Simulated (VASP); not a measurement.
# TiSe2O6 (P2_1/c) in VASP: a series of runs, part 2 of 2

VASP 6.6.1. Earlier steps stand in the parts before.

**3. Single point, PBE**

This run uses another cell than the first one, of 14.04 Å³/atom, 0.936 times its volume.

The input, INCAR:

```
PREC = Accurate ; ENCUT = 520
EDIFF = 1E-6 ; ISMEAR = 0
SIGMA = 0.1 ; LREAL = Auto
LASPH = True ; NELM = 100
ALGO = Fast ; ISIF = 2
LWAVE = False ; LCHARG = False
GGA = PE ; NBANDS = 75
```

The input, KPOINTS:

```
regular mesh
0
Gamma
  4 2 4
```

The input, POSCAR:

```
TiSe2O6
1.0
    4.7643520000      0.0000000000      0.0000000000
    0.0000000000      8.3411250000      0.0000000000
   -2.4066220000      0.0000000000      6.3595800000
Ti Se O
2 4 12
Direct
    0.5000000000      0.5000000000      0.5000000000
    0.5000000000      0.0000000000      0.0000000000
    0.8666920000      0.3582940000      0.1762450000
    0.1333080000      0.8582940000      0.3237550000
    0.1333080000      0.6417060000      0.8237550000
    0.8666920000      0.1417060000      0.6762450000
    0.8343430000      0.8459750000      0.0925240000
    0.1656570000      0.3459750000      0.4074760000
    0.1656570000      0.1540250000      0.9074760000
    0.8343430000      0.6540250000      0.5925240000
    0.4010250000      0.9479780000      0.2505930000
    0.5989750000      0.4479780000      0.2494070000
    0.7611300000      0.3385370000      0.6714620000
    0.2388700000      0.8385370000      0.8285380000
    0.2388700000      0.6614630000      0.3285380000
    0.7611300000      0.1614630000      0.1714620000
    0.4010250000      0.5520220000      0.7505930000
    0.5989750000      0.0520220000      0.7494070000
```

Potentials or basis: VASP PAW PBE potentials, release 64 (Ti_sv, Se, O).

Run with:

```
$ cat potpaw_PBE.64/Ti_sv/POTCAR potpaw_PBE.64/Se/POTCAR potpaw_PBE.64/O/POTCAR > POTCAR
$ mpirun -np 1 vasp_std > vasp.out
```

OUTCAR:

```text
PREC = Accurate
   ENCUT = 520
   EDIFF = 1E-6
   ISMEAR = 0
   LREAL = Auto
   LASPH = True
   NELM = 100
   ISIF = 2
   GGA = PE

 ion  position               nearest neighbor table
   1  0.500  0.500  0.500-  13 1.92  15 1.92   8 1.97  10 1.97  12 1.97  17 1.97
   2  0.500  0.000  0.000-  14 1.92  16 1.92   7 1.97   9 1.97  11 1.97  18 1.97
   3  0.867  0.358  0.176-  12 1.70   8 1.71  16 1.71
   4  0.133  0.858  0.324-  11 1.70   7 1.71  15 1.71
   5  0.133  0.642  0.824-  17 1.70  10 1.71  14 1.71
   6  0.867  0.142  0.676-  18 1.70   9 1.71  13 1.71
   7  0.834  0.846  0.093-   4 1.71   2 1.97
   8  0.166  0.346  0.407-   3 1.71   1 1.97
   9  0.166  0.154  0.907-   6 1.71   2 1.97
[... 1742 lines left out ...]
  in kB       56.9062682     57.8392767     47.1956851      0.0000000      0.0000000      6.1182535
  external PRESSURE =      53.9804100 kB  Pullay stress =       0.0000000 kB

 VOLUME and BASIS-vectors are now :
 -----------------------------------------------------------------------------
  energy-cutoff  :      520.00
  volume of cell :      252.73
      direct lattice vectors                 reciprocal lattice vectors
     4.764352000  0.000000000  0.000000000     0.209892132  0.000000000  0.079428362
     0.000000000  8.341125000  0.000000000     0.000000000  0.119887905  0.000000000
    -2.406622000  0.000000000  6.359580000     0.000000000  0.000000000  0.157243088

 POSITION                                       TOTAL-FORCE (eV/Angst)
 -----------------------------------------------------------------------------------
      1.17886      4.17056      3.17979         0.000000      0.000000      0.000000
      2.38218      0.00000      0.00000         0.000000      0.000000      0.000000
      3.70507      2.98858      1.12084         0.383335      0.339126     -0.633349
     -0.14403      7.15914      2.05895        -0.383335      0.339126      0.633349
     -1.34734      5.35255      5.23874        -0.383335     -0.339126      0.633349
      2.50176      1.18199      4.30063         0.383335     -0.339126     -0.633349
[... 10 lines left out ...]
      0.10423      4.60448      4.77346         0.473812     -0.282564     -0.042141
      1.05019      0.43392      4.76591        -0.473812     -0.282564      0.042141
 -----------------------------------------------------------------------------------
    total drift:                                0.000000     -0.000000      0.000000

  FREE ENERGIE OF THE ION-ELECTRON SYSTEM (eV)
  ---------------------------------------------------
  free  energy   TOTEN  =      -116.3449785234 eV

  energy  without entropy=     -116.3449785234  energy(sigma->0) =     -116.34497852
```

OSZICAR:

```text
N       E                     dE             d eps       ncg     rms          rms(c)
DAV:   1     0.128285008289E+04    0.12829E+04   -0.61464E+04  3032   0.161E+03
DAV:   2     0.377156121277E+02   -0.12451E+04   -0.11823E+04  3473   0.429E+02
DAV:   3    -0.135428324908E+03   -0.17314E+03   -0.17091E+03  3800   0.168E+02
[... 14 lines left out ...]
RMM:  18    -0.116344962380E+03   -0.77493E-05   -0.54481E-04  5386   0.948E-02    0.439E-02
RMM:  19    -0.116344975046E+03   -0.12667E-04   -0.15734E-04  5628   0.356E-02    0.282E-02
RMM:  20    -0.116344977791E+03   -0.27443E-05   -0.48679E-05  5373   0.190E-02    0.222E-02
RMM:  21    -0.116344978165E+03   -0.37438E-06   -0.17772E-05  4831   0.141E-02    0.453E-03
RMM:  22    -0.116344978523E+03   -0.35844E-06   -0.41754E-06  3718   0.773E-03
   1 F= -.11634498E+03 E0= -.11634498E+03  d E =-.353838E-20
```

Run time: 9.8 min. Hardware: 1 thread of Intel Xeon Platinum 8488C (Sapphire Rapids), shared host; peak memory 0.48 GiB.

What came out:

* Free energy: -116.3450 eV
* Pressure: 5.4 GPa
* Largest force: 0.814 eV/Å
* Band gap on the k mesh: 2.55 eV, indirect (least direct gap 2.61 eV)

Forces in eV/Å, atoms in the order of the input:
```
Ti   0.000  0.000  0.000
Ti   0.000  0.000  0.000
Se   0.383  0.339 -0.633
Se  -0.383  0.339  0.633
Se  -0.383 -0.339  0.633
Se   0.383 -0.339 -0.633
O   -0.263 -0.120 -0.457
O    0.263 -0.120  0.457
O    0.263  0.120  0.457
O   -0.263  0.120 -0.457
O    0.474  0.283 -0.042
O   -0.474  0.283  0.042
O   -0.140  0.515  0.033
O    0.140  0.515 -0.033
O    0.140 -0.515 -0.033
O   -0.140 -0.515  0.033
O    0.474 -0.283 -0.042
O   -0.474 -0.283  0.042
```

Levels at points of the mesh, in eV from the valence-band top:
```csv
k point,band 58,band 59,band 60,band 61,band 62,band 63
"(0.00, 0.00, 0.00)",-0.33,-0.06,-0.06,2.55,2.92,3.04
"(0.50, 0.00, 0.00)",-0.57,-0.55,-0.38,2.62,2.76,2.97
"(0.00, 0.50, 0.00)",-0.37,-0.13,-0.13,2.92,2.92,3.10
"(0.50, 0.50, 0.00)",-0.61,-0.39,-0.39,2.64,2.64,3.19
"(0.00, 0.00, 0.50)",-0.18,-0.04,-0.04,2.94,2.94,3.06
"(0.50, 0.00, 0.50)",-0.52,-0.16,-0.16,2.86,2.86,3.09
"(0.00, 0.50, 0.50)",-0.20,-0.19,-0.19,2.86,2.86,3.07
"(0.50, 0.50, 0.50)",-0.48,-0.26,-0.26,2.56,2.56,3.21
```

A k mesh can miss the band edges.
